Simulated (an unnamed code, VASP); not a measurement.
# P2W: VASP beside the unnamed code, part 2 of 2

Aim: how closely do two programs agree when they are given the same cell, functional and k mesh?

VASP 6.6.1 and the unnamed code.

So far: Set-up; the unnamed code: relaxation of cell and atoms, r2SCAN; VASP: relaxation of cell and atoms, r2SCAN.

### 3. VASP: relaxation of cell and atoms, r2SCAN (continued)

Level of this step: r2SCAN; plane waves and PAW (P, W) (VASP).

Numbers of over 12 decimals in the logs are rounded to 6 here.

Parts of OUTCAR (step 3):

```text
ion  position               nearest neighbor table
   1  0.570  0.430  0.117-   3 2.15   5 2.48   5 2.48   6 2.49   6 2.49   2 2.94   2 2.94
   2  0.430  0.570  0.617-   4 2.15   6 2.48   6 2.48   5 2.49   5 2.49   1 2.94   1 2.94
   3  0.702  0.298  0.800-   1 2.15   6 2.49   6 2.49   5 2.49
   4  0.298  0.702  0.300-   2 2.15   5 2.49   5 2.49   6 2.49
   5  0.907  0.093  0.000-   1 2.48   1 2.48   2 2.49   2 2.49   4 2.49   4 2.49   3 2.49   6 3.24
                             6 3.24
   6  0.093  0.907  0.500-   2 2.48   2 2.48   1 2.49   1 2.49   3 2.49   3 2.49   4 2.49   5 3.24
                             5 3.24

  LATTYP: Found a base centered orthorhombic cell.
 ALAT       =     3.1649000000
 B/A-ratio  =     3.5261461658
 C/A-ratio  =     1.5713608645

 Subroutine GETGRP returns: Found  4 space group operations
 (whereof  2 operations were pure point group operations)

The static configuration has the point symmetry C_1h.
 The point group associated with its full space group is C_2v.

 Found    100 irreducible k-points:

   k-points           NKPTS =    100   k-points in BZ     NKDIM =    100   number of bands    NBANDS=     22

   dimension x,y,z NGX =    40 NGY =   40 NGZ =   32
   dimension x,y,z NGXF=    80 NGYF=   80 NGZF=   64

   ENCUT  =  400.0 eV  29.40 Ry    5.42 a.u.   9.46  9.46  8.11*2*pi/ulx,y,z

   NELECT =      32.0000    total number of electrons

 k-points in reciprocal lattice and weights: Automatic mesh
   0.00000000  0.00000000  0.00000000       0.002
   0.11111111  0.00000000  0.00000000       0.008
   0.22222222 -0.00000000  0.00000000       0.008
   0.33333333 -0.00000000  0.00000000       0.008
   0.44444444 -0.00000000  0.00000000       0.008
   0.11111111  0.11111111  0.00000000       0.004
   0.22222222  0.11111111  0.00000000       0.008
   0.33333333  0.11111111  0.00000000       0.008
   0.44444444  0.11111111  0.00000000       0.008
[...]
0.44444444  0.44444444  0.50000000       0.004
  -0.44444444  0.44444444  0.50000000       0.004

 average (electrostatic) potential at core
       1 -83.2624       2 -83.2624       3 -82.9293       4 -82.9293       5 -42.2117
       6 -42.2117

 E-fermi :   9.1145

 k-point     1 :       0.0000    0.0000    0.0000
  band No.  band energies     occupation
    ...
     12       6.4192      2.00000
     13       6.7381      2.00000
     14       7.4947      2.00000
     15       7.9297      2.00000
     16       8.0233      2.00000
     17       9.4526      0.00000
     18      10.3931      0.00000
     19      10.5452      0.00000
     20      11.2840      0.00000
     21      11.9930      0.00000
    ...

 k-point     2 :       0.1111    0.0000    0.0000
  band No.  band energies     occupation
    ...
     12       6.3918      2.00000
     13       6.6183      2.00000
     14       7.3290      2.00000
     15       8.0730      2.00000
     16       8.4202      2.00000
     17       9.8755      0.00000
     18      10.1637      0.00000
     19      10.9500      0.00000
     20      11.3776      0.00000
     21      11.9649      0.00000
    ...

 k-point     3 :       0.2222   -0.0000    0.0000
  band No.  band energies     occupation
    ...
     12       6.0649      2.00000
     13       6.2783      2.00000
     14       6.8884      2.00000
     15       8.0706      2.00000
     16       8.9446      2.00000
     17       9.9907      0.00000
     18      10.3402      0.00000
     19      11.3459      0.00000
     20      11.7396      0.00000
     21      12.4109      0.00000
    ...

  Total       -0.0193689      0.0145453      0.0073010      0.0000000      0.0000000      0.0000000
  in kB       -0.3515576      0.2640052      0.1325181      0.0000000      0.0000000      0.0000000
  external PRESSURE =       0.0149886 kB  Pullay stress =       0.0000000 kB

  energy-cutoff  :      400.00
  volume of cell :       88.27
      direct lattice vectors                 reciprocal lattice vectors
     1.589416799 -5.579364228  0.000000000     0.314580795 -0.089615945  0.000000000
     1.589416799  5.579364228  0.000000000     0.314580795  0.089615945  0.000000000
     0.000000000  0.000000000  4.976991605     0.000000000  0.000000000  0.200924590

 POSITION                                       TOTAL-FORCE (eV/Angst)
 -----------------------------------------------------------------------------------
      1.58942     -0.77523      0.58396         0.000000      0.001797     -0.002993
      1.58942      0.77523      3.07246         0.000000     -0.001797     -0.002993
      1.58942     -2.23875      3.98446         0.000000      0.000029      0.006235
      1.58942      2.23875      1.49597         0.000000     -0.000029      0.006235
      1.58942     -4.53741      4.97247         0.000000      0.005490     -0.003242
      1.58942      4.53741      2.48397         0.000000     -0.005490     -0.003242
 -----------------------------------------------------------------------------------
    total drift:                               -0.000000     -0.000000     -0.000497

  FREE ENERGIE OF THE ION-ELECTRON SYSTEM (eV)
  ---------------------------------------------------
  free  energy   TOTEN  =      -141.2697178115 eV

  energy  without entropy=     -141.2682396311  energy(sigma->0) =     -141.26897872

 reached required accuracy - stopping structural energy minimisation

 total charge
# of ion       s       p       d       tot
------------------------------------------
    1        1.017   1.486   0.000   2.503
    2        1.017   1.486   0.000   2.503
    3        1.026   1.480   0.000   2.505
    4        1.026   1.480   0.000   2.505
    5        0.539   0.681   4.416   5.636
    6        0.539   0.681   4.416   5.636
--------------------------------------------------
tot          5.164   7.293   8.832  21.288

[... 3 further parts left out ...]
```

CONTCAR:

```
P2W
   1.00000000000000
     1.5894167989627075   -5.5793642284244322    0.0000000000000000
     1.5894167989627075    5.5793642284244322    0.0000000000000000
     0.0000000000000000    0.0000000000000000    4.9769916048323184
  P               W
     4     2
Direct
     0.5694726329582998    0.4305273670417001    0.1173327580208720
     0.4305273670417001    0.5694726329582998    0.6173327580208721
     0.7006275167859833    0.2993724832140167    0.8005766715240135
     0.2993724832140167    0.7006275167859833    0.3005766715240134
     0.9066241330241495    0.0933758669758504    0.9990905704551163
     0.0933758669758504    0.9066241330241495    0.4990905704551163
```

The data set W keeps the semicore shell frozen, which is cheaper and a little less accurate.

### 4. Side by side

Known differences besides the PAW data sets themselves: VASP keeps PBE cores, the unnamed code makes them for the functional; both relaxations stop at a tolerance, which leaves soft axes loose, and VASP keeps its plane-wave basis; the data sets hold 48 valence electrons in the unnamed code (default PAW (the set named soft_2) files) and 32 in VASP; the cutoff is 500 eV in the unnamed code and 400 eV in VASP; the unnamed code adds a Pulay correction to the stress that steers its cell, VASP none. Total energies have different zeros and are not compared.

Both answers:

```
                                         quantity  unnamed  VASP  difference
                                      volume (Å³)   88.70  88.27     +0.48 %
edge a after relaxation, in the typed setting (Å)   5.809  5.801     +0.14 %
edge c after relaxation, in the typed setting (Å)   4.985  4.977     +0.16 %
```

The walks stopped with 0.00 GPa left in the unnamed code and 0.00 GPa in VASP; each walk ends within a tolerance, so the volume difference is uncertain by about these residues over the bulk modulus, most in soft cells.

### 5. Results

- difference in volume (relaxation of cell and atoms, r2SCAN): 0.48 %

In words: The difference in volume is 0.48 % (relaxation of cell and atoms, r2SCAN), within the 1.2 % picked in this series as the mark of a large difference, as far as the stopping tolerances let one tell. How closely two codes agree says nothing of how well the functional describes the real material.

Run times and hardware (cell relaxation, r2SCAN, P2W, 6 atoms, k-mesh 9×9×6), on shared hosts:

| program | cutoff | hardware | wall time |
| --- | --- | --- | --- |
| VASP | 400 eV | 4 MPI ranks of AMD EPYC 7R13 (Zen 3) | not given |
| unnamed code | 500 eV | 4 threads of Arm Neoverse N1 | 1.9 min |

[Lines on the potential files, build, host, timing and source positions are cut from VASP's logs without a mark.]

[Logs are printed without paths, hosts, clocks, repeated set-up lines and the standing remarks that a program may print on its own settings, such as how far it seeks lower states.]

[Hosts, paths, dates, database ids (printed as entryN), source tags and the programs' standing remarks are cut or masked in the printed files.]
